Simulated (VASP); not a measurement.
# CrSBr (Pmmn): band edges, masses and strain

Wanted: where the band edges of CrSBr lie, how heavy the carriers are and how strain moves the gap. The start is a computed cell from the Materials Project.

Calculated with VASP 6.6.1; LDA, spin-polarised from a ferromagnetic start; plane waves and PAW (Cr_pv, S, Br).

**Measured values to reproduce.**

“Optical markers of magnetic phase transition in CrSBr” (2023, arxiv:2303.17926) reports for CrSBr, orthorhombic layered, paramagnetic, by photoreflectance and optical absorption (bulk crystal grown by chemical vapour transport, 300 K): band gap (E1 direct optical gap from photoreflectance and absorption) 1.2 eV [Room-temperature value in the paramagnetic phase; excitonic contribution not separated …].

### Step 1. The structure

The structure is orthorhombic, space group Pmmn (No. 59). Conventional cell: a = 3.540 Å, b = 4.755 Å, c = 8.394 Å, α = 90.00°, β = 90.00°, γ = 90.00°. Nearest to Cr lie 4 S at 2.39 to 2.42 Å and 2 Br at 2.51 Å. Nearest to S lie 4 Cr at 2.39 to 2.42 Å. Nearest to Br lie 2 Cr at 2.51 Å. Farther neighbours and most contacts between anions are not listed.

### Step 2. Relaxation of the atoms

The cell is kept as given; the atoms are relaxed first, so that no residual force shifts the band edges.

INCAR reads:

```
SYSTEM = CrSBr
PREC = Accurate
ENCUT = 400
EDIFF = 1E-06
NELM = 100
ISMEAR = 0
SIGMA = 0.02
LREAL = .FALSE.
ALGO = Normal
GGA = CA
NBANDS = 34
ISPIN = 2
MAGMOM = 3 3 0 0 0 0
LMAXMIX = 4
LORBIT = 11
LWAVE = .FALSE.
LCHARG = .FALSE.
KPAR = 4
IBRION = 2
NSW = 40
ISIF = 2
EDIFFG = -0.005
```

POSCAR reads:

```
CrSBr
1.0
    3.5404560000      0.0000000000      0.0000000000
    0.0000000000      4.7554720000      0.0000000000
    0.0000000000      0.0000000000      8.3940420000
Cr S Br
2 2 2
Direct
    0.5000000000      0.0000000000      0.8787430000
    0.0000000000      0.5000000000      0.1212570000
    0.5000000000      0.5000000000      0.9295010000
    0.0000000000      0.0000000000      0.0704990000
    0.0000000000      0.0000000000      0.6659580000
    0.5000000000      0.5000000000      0.3340420000
```

KPOINTS reads:

```
Automatic mesh
0
Gamma
8 6 4
0 0 0
```

The projector-augmented-wave data sets are Cr_pv, S and Br (LDA family, release 64).

Command:

```bash
mpirun -np 4 vasp_std
```

The log of the run:

```text
[banner, memory and clock lines left out]
running    4 mpi-ranks, on    1 nodes
 distrk:  each k-point on    1 cores,    4 groups
 distr:  one band on    1 cores,    1 groups

 POSCAR found type information on POSCAR CrS Br
 POSCAR found :  3 types and       6 ions
 LDA part: xc-table for (Slater(with rela. corr.)+CA(PZ))
 , standard interpolation
 POSCAR, INCAR and KPOINTS ok, starting setup
 FFT: planning ... GRIDC
 FFT: planning ... GRID_SOFT
 FFT: planning ... GRID
 WAVECAR not read
 entering main loop
       N       E                     dE             d eps       ncg     rms          rms(c)
DAV:   1     0.400672418058E+03    0.40067E+03   -0.22235E+04  9200   0.113E+03
DAV:   2    -0.515065713697E+01   -0.40582E+03   -0.38733E+03  9224   0.321E+02
DAV:   3    -0.412062369649E+02   -0.36056E+02   -0.35436E+02  9786   0.958E+01
DAV:   4    -0.421768697130E+02   -0.97063E+00   -0.96843E+00  9518   0.156E+01
DAV:   5    -0.422031508693E+02   -0.26281E-01   -0.26276E-01 11554   0.248E+00    0.181E+01
DAV:   6    -0.409021964790E+02    0.13010E+01   -0.36163E+01  9552   0.498E+01    0.190E+01
DAV:   7    -0.385090166766E+02    0.23932E+01   -0.17597E+01  9228   0.436E+01    0.739E+00
DAV:   8    -0.384325483517E+02    0.76468E-01   -0.16119E+00  8660   0.751E+00    0.315E+00
DAV:   9    -0.384120158078E+02    0.20533E-01   -0.27629E-01 10630   0.403E+00    0.143E+00
DAV:  10    -0.383995936692E+02    0.12422E-01   -0.71295E-02  9168   0.248E+00    0.594E-01
DAV:  11    -0.383994755361E+02    0.11813E-03   -0.50909E-03 10354   0.418E-01    0.280E-01
DAV:  12    -0.383995735334E+02   -0.97997E-04   -0.46403E-04 10568   0.128E-01    0.154E-01
DAV:  13    -0.383995518505E+02    0.21683E-04   -0.79796E-05  9658   0.565E-02    0.710E-02
DAV:  14    -0.383995411139E+02    0.10737E-04   -0.53420E-05  9662   0.326E-02    0.241E-02
DAV:  15    -0.383995412871E+02   -0.17322E-06   -0.10551E-05  9086   0.238E-02    0.124E-02
DAV:  16    -0.383995413898E+02   -0.10267E-06   -0.12030E-06  4858   0.609E-03
   1 F= -.38399541E+02 E0= -.38399541E+02  d E =-.383995E+02  mag=     6.0000
 curvature:   0.00 expect dE= 0.000E+00 dE for cont linesearch  0.000E+00
 trial: gam= 0.00000 g(F)=  0.464E-01 g(S)=  0.000E+00 ort = 0.000E+00 (trialstep = 0.100E+01)
 search vector abs. value=  0.464E-01
 bond charge predicted
       N       E                     dE             d eps       ncg     rms          rms(c)
DAV:   1    -0.384097489373E+02   -0.10208E-01   -0.33207E+00  9320   0.200E+01    0.106E+00
DAV:   2    -0.384377946899E+02   -0.28046E-01   -0.28782E-01  8632   0.351E+00    0.607E-01
DAV:   3    -0.384371394199E+02    0.65527E-03   -0.95539E-03  9374   0.930E-01    0.301E-01
DAV:   4    -0.384368782403E+02    0.26118E-03   -0.10713E-03  9720   0.318E-01    0.252E-01
DAV:   5    -0.384366702282E+02    0.20801E-03   -0.77148E-04 10028   0.188E-01    0.131E-01
DAV:   6    -0.384366807938E+02   -0.10566E-04   -0.16262E-04  9956   0.711E-02    0.351E-02
DAV:   7    -0.384366801008E+02    0.69297E-06   -0.57114E-06  8668   0.178E-02
   2 F= -.38436680E+02 E0= -.38436680E+02  d E =-.371387E-01  mag=     6.0000
[...]
3 F= -.38455735E+02 E0= -.38455735E+02  d E =-.561938E-01  mag=     6.0000
[...]
4 F= -.38459001E+02 E0= -.38459000E+02  d E =-.326530E-02  mag=     6.0000
[...]
5 F= -.38459553E+02 E0= -.38459553E+02  d E =-.381809E-02  mag=     6.0000
[...]
6 F= -.38461856E+02 E0= -.38461856E+02  d E =-.230257E-02  mag=     6.0000
[...]
7 F= -.38463059E+02 E0= -.38463059E+02  d E =-.350542E-02  mag=     6.0000
 curvature:  -2.72 expect dE=-0.825E-04 dE for cont linesearch -0.367E-04
 ZBRENT: extrapolating
 opt :   3.4895  next Energy=   -38.463097 (dE=-0.354E-02)
 bond charge predicted
       N       E                     dE             d eps       ncg     rms          rms(c)
DAV:   1    -0.384623244379E+02    0.73469E-03   -0.53616E-02 11132   0.408E+00    0.126E-01
DAV:   2    -0.384630829946E+02   -0.75856E-03   -0.73489E-03  8296   0.536E-01    0.785E-02
DAV:   3    -0.384631038899E+02   -0.20895E-04   -0.17151E-04  9998   0.791E-02    0.289E-02
DAV:   4    -0.384631025984E+02    0.12915E-05   -0.86222E-06  8058   0.199E-02    0.213E-02
DAV:   5    -0.384631017113E+02    0.88710E-06   -0.26128E-06  5714   0.219E-02
   8 F= -.38463102E+02 E0= -.38463102E+02  d E =-.354839E-02  mag=     6.0000
 curvature:  -2.83 expect dE=-0.938E-05 dE for cont linesearch -0.568E-06
 trial: gam=-0.02551 g(F)=  0.331E-05 g(S)=  0.000E+00 ort = 0.255E-04 (trialstep = 0.184E+01)
 search vector abs. value=  0.412E-05
 reached required accuracy - stopping structural energy minimisation
```

Elapsed: 2.6 min, on 4 MPI ranks of Intel Xeon 6975P-C (Granite Rapids), shared host; peak memory 1.5 GiB.

The logs omit lines about the potential files and the build; timing stands in the text.

From OUTCAR (step 2):

```text
ion  position               nearest neighbor table
   1  0.500  0.000  0.879-   4 2.39   4 2.39   3 2.42   3 2.42   5 2.51   5 2.51
   2  0.000  0.500  0.121-   3 2.39   3 2.39   4 2.42   4 2.42   6 2.51   6 2.51
   3  0.500  0.500  0.930-   2 2.39   2 2.39   1 2.42   1 2.42
   4  0.000  0.000  0.070-   1 2.39   1 2.39   2 2.42   2 2.42
   5  0.000  0.000  0.666-   1 2.51   1 2.51
   6  0.500  0.500  0.334-   2 2.51   2 2.51

  LATTYP: Found a simple orthorhombic cell.
 ALAT       =     3.5404560000
 B/A-ratio  =     1.3431806524
 C/A-ratio  =     2.3708929019

 Subroutine GETGRP returns: Found  8 space group operations
 (whereof  4 operations were pure point group operations)

The static configuration has the point symmetry C_2v.
 The point group associated with its full space group is D_2h.

 Found     60 irreducible k-points:

   k-points           NKPTS =     60   k-points in BZ     NKDIM =     60   number of bands    NBANDS=     34

   dimension x,y,z NGX =    24 NGY =   32 NGZ =   56
   dimension x,y,z NGXF=    48 NGYF=   64 NGZF=  112

   ENCUT  =  400.0 eV  29.40 Ry    5.42 a.u.   5.77  7.75 13.69*2*pi/ulx,y,z

   NELECT =      50.0000    total number of electrons

 k-points in reciprocal lattice and weights: Automatic mesh
   0.00000000  0.00000000  0.00000000       0.005
   0.12500000  0.00000000  0.00000000       0.010
   0.25000000  0.00000000  0.00000000       0.010
   0.37500000  0.00000000  0.00000000       0.010
   0.50000000  0.00000000  0.00000000       0.005
   0.00000000  0.16666667  0.00000000       0.010
   0.12500000  0.16666667  0.00000000       0.021
   0.25000000  0.16666667  0.00000000       0.021
   0.37500000  0.16666667  0.00000000       0.021
[...]
0.37500000  0.50000000  0.50000000       0.010
   0.50000000  0.50000000  0.50000000       0.005

 average (electrostatic) potential at core
       1 -73.9508       2 -73.9508       3 -89.0426       4 -89.0426       5 -68.5655
       6 -68.5655

 E-fermi :   3.1399

 spin component 1
 k-point     1 :       0.0000    0.0000    0.0000
  band No.  band energies     occupation
    ...
     24       1.9650      1.00000
     25       2.0129      1.00000
     26       2.0743      1.00000
     27       2.6905      1.00000
     28       2.9255      1.00000
     29       3.3036      0.00000
     30       3.3693      0.00000
     31       4.8044      0.00000
     32       4.9552      0.00000
     33       6.9178      0.00000
    ...

 k-point     2 :       0.1250    0.0000    0.0000
  band No.  band energies     occupation
    ...
     24       2.0414      1.00000
     25       2.2600      1.00000
     26       2.2955      1.00000
     27       2.7009      1.00000
     28       2.8602      1.00000
     29       3.3284      0.00000
     30       3.3573      0.00000
     31       4.4346      0.00000
     32       4.6322      0.00000
     33       6.9210      0.00000
    ...

 k-point     3 :       0.2500    0.0000    0.0000
  band No.  band energies     occupation
    ...
     24       2.1283      1.00000
     25       2.3817      1.00000
     26       2.4089      1.00000
     27       2.6676      1.00000
     28       2.7367      1.00000
     29       3.2889      0.00000
     30       3.3185      0.00000
     31       4.3183      0.00000
     32       4.3417      0.00000
     33       6.9223      0.00000
    ...

 k-point     4 :       0.3750    0.0000    0.0000
  band No.  band energies     occupation
    ...
     24       2.1966      1.00000
     25       2.2397      1.00000
     26       2.3280      1.00000
     27       2.4513      1.00000
     28       2.7050      1.00000
     29       3.2371      0.00000
     30       3.2945      0.00000
     31       4.4371      0.00000
     32       4.6471      0.00000
     33       6.9202      0.00000
    ...

 k-point     5 :       0.5000    0.0000    0.0000
  band No.  band energies     occupation
    ...
     24       1.9828      1.00000
     25       2.1313      1.00000
     26       2.1313      1.00000
     27       2.5621      1.00000
     28       2.5621      1.00000
     29       3.2628      0.00000
     30       3.2628      0.00000
     31       4.6959      0.00000
     32       4.6959      0.00000
     33       6.9201      0.00000
    ...

 k-point     6 :       0.0000    0.1667    0.0000
  band No.  band energies     occupation
    ...
     24       2.0835      1.00000
     25       2.1656      1.00000
     26       2.2234      1.00000
     27       2.4641      1.00000
     28       2.4804      1.00000
     29       3.8652      0.00000
     30       4.3599      0.00000
     31       4.8540      0.00000
     32       5.0103      0.00000
     33       6.9201      0.00000
    ...

  Total       -3.4330189     -4.5661311     -1.1143650      0.0000000      0.0000000      0.0000000
  in kB      -38.9191021    -51.7648536    -12.6332204      0.0000000      0.0000000      0.0000000
  external PRESSURE =     -34.4390587 kB  Pullay stress =       0.0000000 kB

  energy-cutoff  :      400.00
  volume of cell :      141.33
      direct lattice vectors                 reciprocal lattice vectors
     3.540456000  0.000000000  0.000000000     0.282449492  0.000000000  0.000000000
     0.000000000  4.755472000  0.000000000     0.000000000  0.210284069  0.000000000
     0.000000000  0.000000000  8.394042000     0.000000000  0.000000000  0.119132118

 POSITION                                       TOTAL-FORCE (eV/Angst)
 -----------------------------------------------------------------------------------
      1.77023      0.00000      7.41391         0.000000      0.000000      0.002986
      0.00000      2.37774      0.98013         0.000000      0.000000     -0.002986
      1.77023      2.37774      7.83647         0.000000      0.000000     -0.003381
      0.00000      0.00000      0.55757         0.000000      0.000000      0.003381
      0.00000      0.00000      5.67630         0.000000      0.000000     -0.003736
      1.77023      2.37774      2.71774         0.000000      0.000000      0.003736
 -----------------------------------------------------------------------------------
    total drift:                                0.000000     -0.000000      0.000000

  FREE ENERGIE OF THE ION-ELECTRON SYSTEM (eV)
  ---------------------------------------------------
  free  energy   TOTEN  =       -38.4631017113 eV

  energy  without entropy=      -38.4631017045  energy(sigma->0) =      -38.46310171

 reached required accuracy - stopping structural energy minimisation

 total charge
# of ion       s       p       d       tot
------------------------------------------
    1        0.287   6.281   4.122  10.690
    2        0.287   6.281   4.122  10.690
    3        1.332   2.389   0.000   3.721
    4        1.332   2.389   0.000   3.721
    5        1.614   3.226   0.024   4.864
    6        1.614   3.226   0.024   4.864
--------------------------------------------------
tot          6.465  23.793   8.292  38.550

 magnetization (x)
# of ion       s       p       d       tot
------------------------------------------
    1        0.039   0.030   2.772   2.841
    2        0.039   0.030   2.772   2.841
    3       -0.005  -0.083   0.000  -0.088
    4       -0.005  -0.083   0.000  -0.088
    5        0.001   0.019   0.007   0.026
    6        0.001   0.019   0.007   0.026
--------------------------------------------------
tot          0.071  -0.069   5.557   5.559

[... 6 further parts left out ...]
```

The magnetic state follows from one typed start and may not be the lowest. The gap is read on the k-mesh alone, so it is an upper bound where the band edges lie off the mesh. The run keeps the 8 symmetry operations of its start, so it cannot find a distortion of lower symmetry.

The steps of the relaxation:

```
step  energy less that of the first step (eV)  largest force (eV/Å)
   1                                   0.0000                0.5040
   2                                  -0.0371                0.3205
   3                                  -0.0562                0.1524
   4                                  -0.0595                0.0751
   5                                  -0.0600                0.1360
   6                                  -0.0623                0.0804
   7                                  -0.0635                0.0157
   8                                  -0.0636                0.0037
```

The atoms that moved most (Å):

```
atom     dx     dy      dz  length
 Br6  0.000  0.000  -0.086   0.086
 Br5  0.000  0.000   0.086   0.086
 Cr1  0.000  0.000   0.038   0.038
 Cr2  0.000  0.000  -0.038   0.038
  S3  0.000  0.000   0.034   0.034
  S4  0.000  0.000  -0.034   0.034
```

Final coordinates:

```xyz
6
Lattice="3.5405 0.0000 0.0000 0.0000 4.7555 0.0000 0.0000 0.0000 8.3940" Properties=species:S:1:pos:R:3 pbc="T T T"
Cr    1.7702    0.0000    7.4139
Cr    0.0000    2.3777    0.9801
S     1.7702    2.3777    7.8365
S     0.0000    0.0000    0.5576
Br    0.0000    0.0000    5.6763
Br    1.7702    2.3777    2.7177
```

Numbers from this step:

```yaml
scf_cycles: 64
electrons: 50
bands: 34
irreducible_k_points: 60
symmetry_operations: 8
free_energy_toten: -38.46 eV
fermi_energy: 3.140 eV
pressure: -3.444 GPa
moment_of_the_cell_from_the_last_line_of_the_log: 6 μB
metallic: no
valence_top_at_k: 0, 0, 0.5
conduction_bottom_at_k: 0, 0, 0.5
least_direct_gap_at_k: 0, 0, 0.5
gap_on_the_k_mesh: 0.1204 eV
least_direct_gap_on_the_k_mesh: 0.1204 eV
```

Spin moment in the PAW sphere by atom:

```csv
atom,spin moment in the PAW sphere (μB)
Cr1,2.84
Cr2,2.84
S3,-0.09
S4,-0.09
Br5,0.03
Br6,0.03
```

The relaxation ends 11 meV an atom lower, with a largest force of 0.0037 eV/Å.

(Continued in part 2 of 9.)

[Lines on the potential files, build, host, timing and source positions are cut from VASP's logs without a mark.]

[Logs are printed without paths, hosts, clocks, repeated set-up lines and the standing remarks that a program may print on its own settings, such as how far it seeks lower states.]

[Hosts, paths, dates, database ids (printed as entryN), source tags and the programs' standing remarks are cut or masked in the printed files.]

[In band tables of VASP the shares of atoms and orbitals are scaled to a sum of 1 inside the atoms' spheres.]

[Gaps and slopes under strain along one axis are those of the sampled path and mesh points; where strain splits equal valleys, another of them can be the edge.]
